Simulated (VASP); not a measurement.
# BeS (F-43m) in VASP: vibrations by perturbation theory with PBEsol

Aim: the vibrations by perturbation theory of BeS with PBEsol.

Everything below comes from runs of VASP 6.6.1. Logs are shortened: lines on timing, memory, paths and dates and some standing lists are left out, and cuts for length are marked.

## Step 1: The cell of the first run

Symmetry: F-43m, No. 216, cubic system. Conventional cell: a = 4.838 Å, b = 4.838 Å, c = 4.838 Å, α = 90.00°, β = 90.00°, γ = 90.00°. Within 2.8 Å of Be (site symmetry -43m) lie 4 S at 2.09 Å. Within 2.8 Å of S (site symmetry -43m) lie 4 Be at 2.09 Å.

## Step 2: Vibrations by perturbation theory, PBEsol

File INCAR:

```
PREC     = Accurate       # precision mode
ENCUT    = 520            # plane-wave cutoff, eV
EDIFF    = 1E-8           # SCF threshold, eV
ISMEAR   = 0              # smearing method
SIGMA    = 0.05           # smearing width, eV
LREAL    = F              # projectors in reciprocal space
LASPH    = T              # aspherical terms in the spheres
NELM     = 80             # most SCF steps
ALGO     = Normal         # electronic algorithm
ISIF     = 2              # what is computed and relaxed
LWAVE    = F              # write WAVECAR
LCHARG   = F              # write CHGCAR
GGA      = PS             # functional
IBRION   = 8              # ionic algorithm
NSW      = 1              # ionic steps
```

File KPOINTS:

```
regular mesh
0
Gamma
  8 8 8
```

File POSCAR:

```
BeS
1.0
    0.0000000000      2.4189899955      2.4189899955
    2.4189899955      0.0000000000      2.4189899955
    2.4189899955      2.4189899955      0.0000000000
Be S
1 1
Direct
    0.0000000000      0.0000000000      0.0000000000
    0.7500000000      0.7500000000      0.7500000000
```

Potentials or basis: VASP PAW PBE potentials, release 64 (Be, S).

Run with:

```bash
$ cat potpaw_PBE.64/Be/POTCAR potpaw_PBE.64/S/POTCAR > POTCAR
$ mpirun -np 1 vasp_std > vasp.out
```

OUTCAR:

```text
PREC = Accurate
   ENCUT = 520
   EDIFF = 1E-8
   ISMEAR = 0
   LREAL = F
   LASPH = T
   NELM = 80
   ISIF = 2
   GGA = PS
   IBRION = 8
   NSW = 1

 ion  position               nearest neighbor table
   1  0.000  0.000  0.000-   2 2.09   2 2.09   2 2.09   2 2.09
   2  0.750  0.750  0.750-   1 2.09   1 2.09   1 2.09   1 2.09

  LATTYP: Found a face centered cubic cell.
 ALAT       =     4.8379799910

  Lattice vectors:

 A1 = (   0.0000000000,   2.4189899955,   2.4189899955)
 A2 = (   2.4189899955,   0.0000000000,   2.4189899955)
 A3 = (   2.4189899955,   2.4189899955,   0.0000000000)

Analysis of symmetry for initial positions (statically):
=====================================================================
 Subroutine PRICEL returns:
 Original cell was already a primitive cell.

 Routine SETGRP: Setting up the symmetry group for a
 face centered cubic supercell.

 Subroutine GETGRP returns: Found 24 space group operations
 (whereof 24 operations were pure point group operations)
 out of a pool of 48 trial point group operations.

The static configuration has the point symmetry T_d .

Analysis of symmetry for dynamics (positions and initial velocities):
=====================================================================
 Subroutine PRICEL returns:
 Original cell was already a primitive cell.

 Routine SETGRP: Setting up the symmetry group for a
 face centered cubic supercell.

 Subroutine GETGRP returns: Found 24 space group operations
 (whereof 24 operations were pure point group operations)
 out of a pool of 48 trial point group operations.

The dynamic configuration has the point symmetry T_d .

 Subroutine INISYM returns: Found 24 space group operations
 (whereof 24 operations are pure point group operations),
 and found     1 'primitive' translations

----------------------------------------------------------------------------------------

                                     Primitive cell

  volume of cell :      28.3095

  direct lattice vectors                    reciprocal lattice vectors
     0.000000000  2.418989996  2.418989996    -0.206697837  0.206697837  0.206697837
     2.418989996  0.000000000  2.418989996     0.206697837 -0.206697837  0.206697837
     2.418989996  2.418989996  0.000000000     0.206697837  0.206697837 -0.206697837

  length of vectors
     3.420968459  3.420968459  3.420968459     0.358011156  0.358011156  0.358011156

  position of ions in fractional coordinates (direct lattice)
     0.000000000  0.000000000  0.000000000
     0.750000000  0.750000000  0.750000000

  ion indices of the primitive-cell ions
   primitive index   ion index
                 1           1
                 2           2

----------------------------------------------------------------------------------------

 KPOINTS: regular mesh

Automatic generation of k-mesh.
 Grid dimensions read from file:
 generate k-points for:    8    8    8

 Generating k-lattice:

  Cartesian coordinates                     Fractional coordinates (reciprocal lattice)
    -0.025837230  0.025837230  0.025837230     0.125000000  0.000000000  0.000000000
     0.025837230 -0.025837230  0.025837230     0.000000000  0.125000000  0.000000000
     0.025837230  0.025837230 -0.025837230     0.000000000  0.000000000  0.125000000

  Length of vectors
     0.044751394  0.044751394  0.044751394

  Shift w.r.t. Gamma in fractional coordinates (k-lattice)
     0.000000000  0.000000000  0.000000000

 Subroutine IBZKPT returns following result:
 ===========================================

 Found     29 irreducible k-points:

 Following reciprocal coordinates:
            Coordinates               Weight
  0.000000  0.000000  0.000000      1.000000
  0.125000  0.000000  0.000000      8.000000
  0.250000  0.000000  0.000000      8.000000
  0.375000  0.000000  0.000000      8.000000
  0.500000  0.000000  0.000000      4.000000
  0.125000  0.125000  0.000000      6.000000
[... 16 lines left out ...]
  0.500000  0.250000  0.125000     48.000000
 -0.375000  0.250000  0.125000     24.000000
 [... further k-points ...]
   k-points           NKPTS =     29   k-points in BZ     NKDIM =     29   number of bands    NBANDS=      8
   number of dos      NEDOS =    301   number of ions     NIONS =      2
   total plane-waves  NPLWV =  21952
   dimension x,y,z NGX =    28 NGY =   28 NGZ =   28
   dimension x,y,z NGXF=    56 NGYF=   56 NGZF=   56
   ions per type =               1   1
   NGX,Y,Z   is equivalent  to a cutoff of  13.61, 13.61, 13.61 a.u.
   NGXF,Y,Z  is equivalent  to a cutoff of  27.21, 27.21, 27.21 a.u.
 SYSTEM =  unknown system
   PREC   = accura    normal or accurate (medium, high low for compatibility)
   ISTART =      0    job   : 0-new  1-cont  2-samecut
   ICHARG =      2    charge: 1-file 2-atom 10-const
   ISPIN  =      1    spin polarized calculation?
   LNONCOLLINEAR =      F non collinear calculations
   LSORBIT =      F    spin-orbit coupling
   LASPH  =      T    aspherical Exc in radial PAW
   ENCUT  =  520.0 eV  38.22 Ry    6.18 a.u.   6.36  6.36  6.36*2*pi/ulx,y,z
   NELM   =     80;   NELMIN=  2; NELMDL= -5     # of ELM steps
   EDIFF  = 0.1E-07   stopping-criterion for ELM
   LREAL  =      F    real-space projection
   EDIFFG = 0.1E-06   stopping-criterion for IOM
   NSW    =      1    number of steps for IOM
   IBRION =      8    ionic relax: 0-MD 1-quasi-New 2-CG
   NFREE  =      0    steps in history (QN), initial steepest desc. (CG)
   ISIF   =      2    stress and relaxation
   ISYM   =      2    0-nonsym 1-usesym 2-fastsym
   POTIM  = 0.5000    time-step for ionic-motion
   TEBEG  =    0.0;   TEEND  =   0.0 temperature during run
   PSTRESS=    0.0 pullay stress
   NELECT =       8.0000    total number of electrons
   NUPDOWN=      -1.0000    fix difference up-down
   EMIN   =  10.00;   EMAX   =-10.00  energy-range for DOS
   EFERMI =   0.00;   METHOD = LEGACY
   ISMEAR =     0;   SIGMA  =   0.05  broadening in eV -4-tet -1-fermi 0-gaus
   EFERMI_NEDOS =   21; number of points for ismear=-14 and -15
   IALGO  =     38    algorithm
   IMIX   =      4    mixing-type and parameters
     AMIX     =   0.40;   BMIX     =  1.00
     AMIX_MAG =   1.60;   BMIX_MAG =  1.00
  volume/ion in A,a.u.               =      14.15        95.52
  Fermi-wavevector in a.u.,A,eV,Ry     =   1.074305  2.030141 15.702896  1.154130
  Thomas-Fermi vector in A             =   2.210129
   LORBIT       =      0    0 simple, 1 ext, 2 COOP (PROOUT), +10 PAW based schemes
   GGA     = PS    functional components
   LHFCALC =     F    Hartree Fock is set to
   AEXX    =    0.0000 exact exchange contribution
   IVDW    =     0    specifies the selected vdW correction
   LEPSILON=     F    determine dielectric tensor
   LRPA    =     F    only Hartree local field effects (RPA)
 non-spin polarized calculation
 Gauss-broadening in eV      SIGMA  =   0.05
  energy-cutoff  :      520.00
  volume of cell :       28.31
 maximum number of plane-waves:       778
 NGX is ok and might be reduce to    28
   NGX = 13   NGY = 13   NGZ = 13

--------------------------------------- Ionic step        1  -------------------------------------------

 number of electron       8.0000000 magnetization

 Free energy of the ion-electron system (eV)
  ---------------------------------------------------
  ext. energy  EPLUGINS =         0.00000000
  ---------------------------------------------------
  free energy    TOTEN  =       -10.56411262 eV

  energy without entropy =      -10.56411262  energy(sigma->0) =      -10.56411262

 E-fermi :   4.4305     XC(G=0):  -9.9315

 val. band max:        4.2218870147   @ k =   0.0000   0.0000   0.0000
 cond. band min:       7.1330151997   @ k =   0.5000   0.5000   0.0000
 fundamental gap:      2.9111281851
 Fermi energy:         4.4305460346

 k-point     1 :       0.0000    0.0000    0.0000
  band No.  band energies     occupation
      1      -9.5465      2.00000
      2       4.2219      2.00000
      3       4.2219      2.00000
      4       4.2219      2.00000
      5       9.8283      0.00000
      6       9.8283      0.00000
      7       9.8283      0.00000
      8       9.9906      0.00000
[... 243 lines left out ...]
 k-point    24 :      -0.3750    0.2500    0.1250
  band No.  band energies     occupation
      1      -7.6080      2.00000
      2      -1.1459      2.00000
      3       1.3880      2.00000
      4       2.3374      2.00000
      5      10.1872      0.00000
      6      10.7419      0.00000
      7      13.3415      0.00000
      8      14.6770      0.00000

 [... further k-points ...]
[... 5 lines left out ...]
  --------------------------------------------------------------------------------------
  -------------------------------------------------------------------------------------
  Total        0.0281243      0.0281243      0.0281243     -0.0000000     -0.0000000      0.0000000
  in kB        1.5916951      1.5916951      1.5916951     -0.0000000     -0.0000000      0.0000000
  external PRESSURE =       1.5916951 kB  Pullay stress =       0.0000000 kB

 VOLUME and BASIS-vectors are now :
 -----------------------------------------------------------------------------
  energy-cutoff  :      520.00
  volume of cell :       28.31
      direct lattice vectors                 reciprocal lattice vectors
     0.000000000  2.418989996  2.418989996    -0.206697837  0.206697837  0.206697837
     2.418989996  0.000000000  2.418989996     0.206697837 -0.206697837  0.206697837
     2.418989996  2.418989996  0.000000000     0.206697837  0.206697837 -0.206697837

 POSITION                                       TOTAL-FORCE (eV/Angst)
 -----------------------------------------------------------------------------------
      0.00000      0.00000      0.00000        -0.000000      0.000000     -0.000000
      3.62848      3.62848      3.62848         0.000000     -0.000000      0.000000
 -----------------------------------------------------------------------------------
    total drift:                                0.000000      0.000000     -0.000000

  FREE ENERGIE OF THE ION-ELECTRON SYSTEM (eV)
  ---------------------------------------------------
  free  energy   TOTEN  =       -10.5641126231 eV

  energy  without entropy=      -10.5641126231  energy(sigma->0) =      -10.56411262

[... ionic steps 2 to 3 ...]

--------------------------------------- Ionic step        4  -------------------------------------------

------------------------ aborting loop because EDIFF is reached ----------------------------------------

[... ionic steps 5 to 6 ...]

--------------------------------------- Ionic step        7  -------------------------------------------

 Free energy of the ion-electron system (eV)
  ---------------------------------------------------
  ---------------------------------------------------
  free energy    TOTEN  =        -0.10193163 eV

  energy without entropy =       -0.10193163

------------------------ aborting loop because EDIFF is reached ----------------------------------------

 INTERNAL STRAIN TENSOR  FOR ION    2  DIRECTION 1   (eV/Angst):
 -----------------------------------------------------------------------------
    -0.00676  0.00000  0.00000
     0.00000  0.00737  4.75744
     0.00000  4.75744  0.00737

 INTERNAL STRAIN TENSOR FOR ION    2 for displacements in x,y,z  (eV/Angst):
          X           Y           Z          XY          YZ          ZX
  --------------------------------------------------------------------------------
  x     0.00000     0.00000     0.00000     0.00000     4.75744     0.00000
  y     0.00000     0.00000     0.00000     0.00000     0.00000     4.75744
  z     0.00000     0.00000     0.00000     4.75744     0.00000     0.00000

 SECOND DERIVATIVES (NOT SYMMETRIZED)
 ------------------------------------
               1X          1Y          1Z          2X          2Y          2Z
  1X    -8.623181    0.000000    0.000000    8.623181    0.000000    0.000000
  1Y     0.000000   -8.623181    0.000000    0.000000    8.623181    0.000000
  1Z     0.000000    0.000000   -8.623181    0.000000    0.000000    8.623181
  2X     8.618925    0.000000    0.000000   -8.618925    0.000000    0.000000
  2Y     0.000000    8.618925    0.000000    0.000000   -8.618925    0.000000
  2Z     0.000000    0.000000    8.618925    0.000000    0.000000   -8.618925

 Eigenvectors and eigenvalues of the dynamical matrix
 ----------------------------------------------------

   1 f  =   17.306682 THz   108.741089 2PiTHz  577.288768 cm-1    71.574653 meV
             X         Y         Z           dx          dy          dz
      0.000000  0.000000  0.000000     0.883560   -0.000000    0.000000
      3.628485  3.628485  3.628485    -0.468318    0.000000    0.000000
[... 21 lines left out ...]
   6 f/i=    0.001768 THz     0.011107 2PiTHz    0.058964 cm-1     0.007311 meV
             X         Y         Z           dx          dy          dz
      0.000000  0.000000  0.000000     0.366513   -0.291531    0.000000
      3.628485  3.628485  3.628485     0.691488   -0.550021    0.000000

--------------------------------------------------------------------------------------------------------

 ELASTIC MODULI CONTR FROM IONIC RELAXATION (kBar)
 Direction    XX          YY          ZZ          XY          YZ          ZX
 --------------------------------------------------------------------------------
 XX          -0.0000     -0.0000      0.0000     -0.0000      0.0000     -0.0000
 YY          -0.0000     -0.0000     -0.0000     -0.0000     -0.0000     -0.0000
 ZZ           0.0000     -0.0000     -0.0000      0.0000     -0.0000     -0.0000
 XY          -0.0000     -0.0000      0.0000   -150.5279     -0.0000      0.0000
 YZ           0.0000     -0.0000     -0.0000     -0.0000   -150.5279     -0.0000
 ZX          -0.0000     -0.0000     -0.0000      0.0000     -0.0000   -150.5279
 --------------------------------------------------------------------------------
```

Wall time 2.3 min (1 thread of Intel Xeon 8259CL, shared host); peak memory 0.21 GiB.

Results:

- Highest phonon frequency at Γ, LO-TO splitting left out: 577 cm⁻¹

Phonon frequencies in cm⁻¹ (negative: imaginary):
```tsv
q point	frequencies
(0.000, 0.000, 0.000)	0 0 0 577 577 577
```

Caveat: the PAW data sets were made with another functional, which shifts forces and pressure a little.
